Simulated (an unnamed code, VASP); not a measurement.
**SrFe2As2 in two plane-wave programs**

Aim: how closely do two programs agree when they are given the same cell, functional and k mesh? The cell is taken from a series of VASP runs on this material, whose earlier steps may have relaxed, scaled or displaced it; both programs get it as it stands.

Method: plane waves, with VASP 6.6.1 beside it; single point at LDA, single point at PBEsol and single point at PBEsol, DFT+U, in the unnamed code.

## (1) Starting point

The structure is orthorhombic, space group Fmmm (No. 69). Conventional cell: a = 5.518 Å, b = 5.578 Å, c = 12.296 Å, α = 90.00°, β = 90.00°, γ = 90.00°. Nearest to Sr lie 8 As at 3.24 to 3.27 Å. Nearest to As lie 4 Fe at 2.39 Å and 4 Sr at 3.24 to 3.27 Å. Nearest to Fe lie 4 As at 2.39 Å. Farther neighbours are not listed.

## (2) VASP: single point, LDA

With cell and atoms fixed, the geometry can't cause a difference; cores, projectors, grids and the points listed under the comparison can.

Lines of VASP's logs that name or quote its potential files are left out.

INCAR reads:

```
SYSTEM = SrFe2As2
PREC = Accurate
ENCUT = 400
EDIFF = 1E-06
NELM = 150
ISMEAR = 1
SIGMA = 0.1
LREAL = .FALSE.
ALGO = Normal
GGA = CA
NBANDS = 26
ISPIN = 2
MAGMOM = 0 0 0 3 -3
LMAXMIX = 4
LORBIT = 11
LWAVE = .FALSE.
LCHARG = .FALSE.
KPAR = 4
```

POSCAR reads:

```
SrFe2As2
1.0
    0.0000000000      2.7891500000      6.1482500000
    2.7587500000      0.0000000000      6.1482500000
    2.7587500000      2.7891500000      0.0000000000
Sr As Fe
1 2 2
Direct
    0.0000000000      0.0000000000      0.0000000000
    0.6388000000      0.6388000000      0.3612000000
    0.3612000000      0.3612000000      0.6388000000
    0.2500000000      0.2500000000      0.2500000000
    0.7500000000      0.7500000000      0.7500000000
```

KPOINTS reads:

```
Automatic mesh
0
Gamma
8 8 8
0 0 0
```

Potentials, in the order of the species: Sr_sv, As and Fe (LDA family, release 64).

The run is started by

```sh
mpirun -np 4 vasp_std
```

Numbers of over 12 decimals in the logs are rounded to 6 here.

The program printed:

```text
[banner, memory and clock lines left out]
running    4 mpi-ranks, on    1 nodes
 distrk:  each k-point on    1 cores,    4 groups
 distr:  one band on    1 cores,    1 groups

 POSCAR found type information on POSCAR SrAsFe
 POSCAR found :  3 types and       5 ions
 LDA part: xc-table for (Slater(with rela. corr.)+CA(PZ))
 , standard interpolation
 POSCAR, INCAR and KPOINTS ok, starting setup
 FFT: planning ... GRIDC
 FFT: planning ... GRID_SOFT
 FFT: planning ... GRID
 WAVECAR not read
 entering main loop
       N       E                     dE             d eps       ncg     rms          rms(c)
DAV:   1     0.247346259969E+03    0.24735E+03   -0.13057E+04  9880   0.115E+03
DAV:   2    -0.151155907388E+02   -0.26246E+03   -0.25156E+03  9884   0.307E+02
DAV:   3    -0.360022031673E+02   -0.20887E+02   -0.20188E+02 13132   0.952E+01
DAV:   4    -0.371306591862E+02   -0.11285E+01   -0.11186E+01 16630   0.213E+01
DAV:   5    -0.371729235324E+02   -0.42264E-01   -0.42203E-01 14784   0.317E+00    0.262E+01
DAV:   6    -0.469824197658E+02   -0.98095E+01   -0.82930E+01 14696   0.116E+02    0.405E+01
DAV:   7    -0.338352935304E+02    0.13147E+02   -0.49901E+01 13150   0.988E+01    0.815E+00
DAV:   8    -0.342066296105E+02   -0.37134E+00   -0.49122E+00 13186   0.105E+01    0.684E+00
DAV:   9    -0.340206167213E+02    0.18601E+00   -0.79301E-01 16052   0.902E+00    0.268E+00
DAV:  10    -0.340189757230E+02    0.16410E-02   -0.53004E-02 13522   0.126E+00    0.150E+00
DAV:  11    -0.340177553164E+02    0.12204E-02   -0.39355E-03 16454   0.451E-01    0.388E-01
DAV:  12    -0.340174694858E+02    0.28583E-03   -0.17174E-03 15582   0.447E-01    0.180E-01
DAV:  13    -0.340173678653E+02    0.10162E-03   -0.16884E-04 14940   0.109E-01    0.110E-01
DAV:  14    -0.340173792902E+02   -0.11425E-04   -0.10887E-04 16198   0.100E-01    0.726E-02
DAV:  15    -0.340173962108E+02   -0.16921E-04   -0.51419E-05 15446   0.670E-02    0.605E-02
DAV:  16    -0.340174174467E+02   -0.21236E-04   -0.66006E-05 14598   0.912E-02    0.505E-02
DAV:  17    -0.340174442792E+02   -0.26833E-04   -0.20139E-04 15274   0.164E-01    0.324E-02
DAV:  18    -0.340174518262E+02   -0.75470E-05   -0.50026E-05 15710   0.729E-02    0.238E-02
DAV:  19    -0.340174556194E+02   -0.37932E-05   -0.30857E-05 13536   0.676E-02    0.150E-02
DAV:  20    -0.340174573442E+02   -0.17247E-05   -0.34991E-05 14480   0.688E-02    0.484E-03
DAV:  21    -0.340174573189E+02    0.25298E-07   -0.32718E-06  5954   0.212E-02
   1 F= -.34017457E+02 E0= -.34017559E+02  d E =0.305254E-03  mag=    -0.0000
```

Parts of OUTCAR (step 2):

```text
ion  position               nearest neighbor table
   1  0.000  0.000  0.000-   2 3.24   2 3.24   3 3.24   3 3.24   3 3.27   2 3.27   2 3.27   3 3.27
                             4 3.65   5 3.65   5 3.65   4 3.65   5 3.65   4 3.65   5 3.65   4 3.65
   2  0.639  0.639  0.361-   4 2.39   4 2.39   5 2.39   5 2.39   1 3.24   1 3.24   1 3.27   1 3.27

  LATTYP: Found a face centered orthorhombic cell.
 ALAT       =     5.5175000000
 B/A-ratio  =     1.0110194835
 C/A-ratio  =     2.2286361577

 Subroutine GETGRP returns: Found  8 space group operations
 (whereof  8 operations were pure point group operations)

The static configuration has the point symmetry D_2h.

 Found     95 irreducible k-points:

   k-points           NKPTS =     95   k-points in BZ     NKDIM =     95   number of bands    NBANDS=     26

   dimension x,y,z NGX =    48 NGY =   48 NGZ =   28
   dimension x,y,z NGXF=    96 NGYF=   96 NGZF=   56

   ENCUT  =  400.0 eV  29.40 Ry    5.42 a.u.  11.01 10.99  6.40*2*pi/ulx,y,z

   NELECT =      36.0000    total number of electrons

 k-points in reciprocal lattice and weights: Automatic mesh
   0.00000000  0.00000000  0.00000000       0.002
   0.12500000  0.00000000  0.00000000       0.016
   0.25000000  0.00000000  0.00000000       0.016
   0.37500000 -0.00000000  0.00000000       0.016
   0.50000000  0.00000000  0.00000000       0.008
   0.12500000  0.12500000  0.00000000       0.004
   0.25000000  0.12500000  0.00000000       0.016
   0.37500000  0.12500000  0.00000000       0.016
   0.50000000  0.12500000  0.00000000       0.016
[...]
-0.12500000  0.37500000  0.50000000       0.004
   0.00000000  0.50000000  0.50000000       0.002

 average (electrostatic) potential at core
       1 -36.3733       2 -52.8628       3 -52.8628       4 -44.5109       5 -44.5109

 E-fermi :   4.9100

 spin component 1
 k-point     1 :       0.0000    0.0000    0.0000
  band No.  band energies     occupation
    ...
     13       2.6224      1.00000
     14       3.6822      1.00000
     15       4.4614      1.00000
     16       4.8970      0.60906
     17       4.8972      0.60727
     18       4.9219      0.40028
     19       5.5962     -0.00000
     20       5.5974     -0.00000
     21       7.1716      0.00000
     22       7.1984      0.00000
    ...

 k-point     2 :       0.1250    0.0000    0.0000
  band No.  band energies     occupation
    ...
     14       3.7119      1.00000
     15       4.4278      1.00000
     16       4.6833      1.00308
     17       4.8012      1.03201
     18       4.8882      0.67953
     19       5.4871     -0.00000
     20       5.6710     -0.00000
     21       6.8240     -0.00000
     22       6.9482      0.00000
     23       7.4985      0.00000
    ...

 k-point     3 :       0.2500    0.0000    0.0000
  band No.  band energies     occupation
    ...
     14       3.7132      1.00000
     15       4.2420      1.00000
     16       4.4549      1.00000
     17       4.5406      1.00000
     18       4.7687      1.03129
     19       5.2215     -0.00005
     20       5.8749     -0.00000
     21       6.5819     -0.00000
     22       6.9985      0.00000
     23       7.4859      0.00000
    ...

 k-point     4 :       0.3750   -0.0000    0.0000
  band No.  band energies     occupation
    ...
     14       3.6436      1.00000
     15       3.9751      1.00000
     16       4.1760      1.00000
     17       4.2930      1.00000
     18       4.6205      1.00017
     19       5.2498     -0.00001
     20       5.9092     -0.00000
     21       6.4912     -0.00000
     22       6.6858     -0.00000
     23       7.8816      0.00000
    ...

 k-point     5 :       0.5000    0.0000    0.0000
  band No.  band energies     occupation
    ...
     14       3.6524      1.00000
     15       3.7535      1.00000
     16       3.8561      1.00000
     17       4.2381      1.00000
     18       4.5339      1.00000
     19       5.4973     -0.00000
     20       5.8378     -0.00000
     21       6.0374     -0.00000
     22       6.9670      0.00000
     23       7.7483      0.00000
    ...

 k-point     6 :       0.1250    0.1250    0.0000
  band No.  band energies     occupation
    ...
     11       2.5896      1.00000
     12       2.5934      1.00000
     13       2.6228      1.00000
     14       3.6825      1.00000
     15       4.3957      1.00000
     16       4.9144      0.46279
     17       4.9169      0.44178
     18       4.9204      0.41261
     19       5.5972     -0.00000
     20       5.7168     -0.00000
    ...

  Total       -5.6966036     -6.3916194     -6.9151596      0.0000000      0.0000000      0.0000000
  in kB      -96.4630198   -108.2320175   -117.0973480      0.0000000      0.0000000      0.0000000
  external PRESSURE =    -107.2641285 kB  Pullay stress =       0.0000000 kB

  energy-cutoff  :      400.00
  volume of cell :       94.62
      direct lattice vectors                 reciprocal lattice vectors
     0.000000000  2.789150000  6.148250000    -0.181241504  0.179266085  0.081323954
     2.758750000  0.000000000  6.148250000     0.181241504 -0.179266085  0.081323954
     2.758750000  2.789150000  0.000000000     0.181241504  0.179266085 -0.081323954

 POSITION                                       TOTAL-FORCE (eV/Angst)
 -----------------------------------------------------------------------------------
      0.00000      0.00000      0.00000         0.000000     -0.000000      0.000000
      2.75875      2.78915      7.85500         0.000000     -0.000000      1.679454
      2.75875      2.78915      4.44150         0.000000     -0.000000     -1.679454
      1.37938      1.39457      3.07412         0.000000      0.000000      0.000000
      4.13813      4.18372      9.22237        -0.000000     -0.000000     -0.000000
 -----------------------------------------------------------------------------------
    total drift:                                0.000000     -0.000000      0.000000

  FREE ENERGIE OF THE ION-ELECTRON SYSTEM (eV)
  ---------------------------------------------------
  free  energy   TOTEN  =       -34.0174573189 eV

  energy  without entropy=      -34.0177625732  energy(sigma->0) =      -34.01755907

 total charge
# of ion       s       p       d       tot
------------------------------------------
    1        2.008   5.755   0.237   8.000
    2        1.215   1.576   0.064   2.855
    3        1.215   1.576   0.064   2.855
    4        0.384   0.445   6.414   7.244
    5        0.384   0.445   6.414   7.244
--------------------------------------------------
tot          5.207   9.797  13.193  28.197

 magnetization (x)
# of ion       s       p       d       tot
------------------------------------------
    1        0.000   0.000   0.000   0.000
    2        0.000   0.000   0.000   0.000
    3        0.000   0.000   0.000   0.000
    4        0.012   0.021   1.094   1.127
    5       -0.012  -0.021  -1.094  -1.127
--------------------------------------------------
tot          0.000   0.000   0.000   0.000

[... 1 further part left out ...]
```

The magnetic state follows from one typed start and may not be the lowest.

(Continued in part 2 of 3.)

[Lines on the potential files, build, host, timing and source positions are cut from VASP's logs without a mark.]

[Logs are printed without paths, hosts, clocks, repeated set-up lines and the standing remarks that a program may print on its own settings, such as how far it seeks lower states.]

[Hosts, paths, dates, database ids (printed as entryN), source tags and the programs' standing remarks are cut or masked in the printed files.]
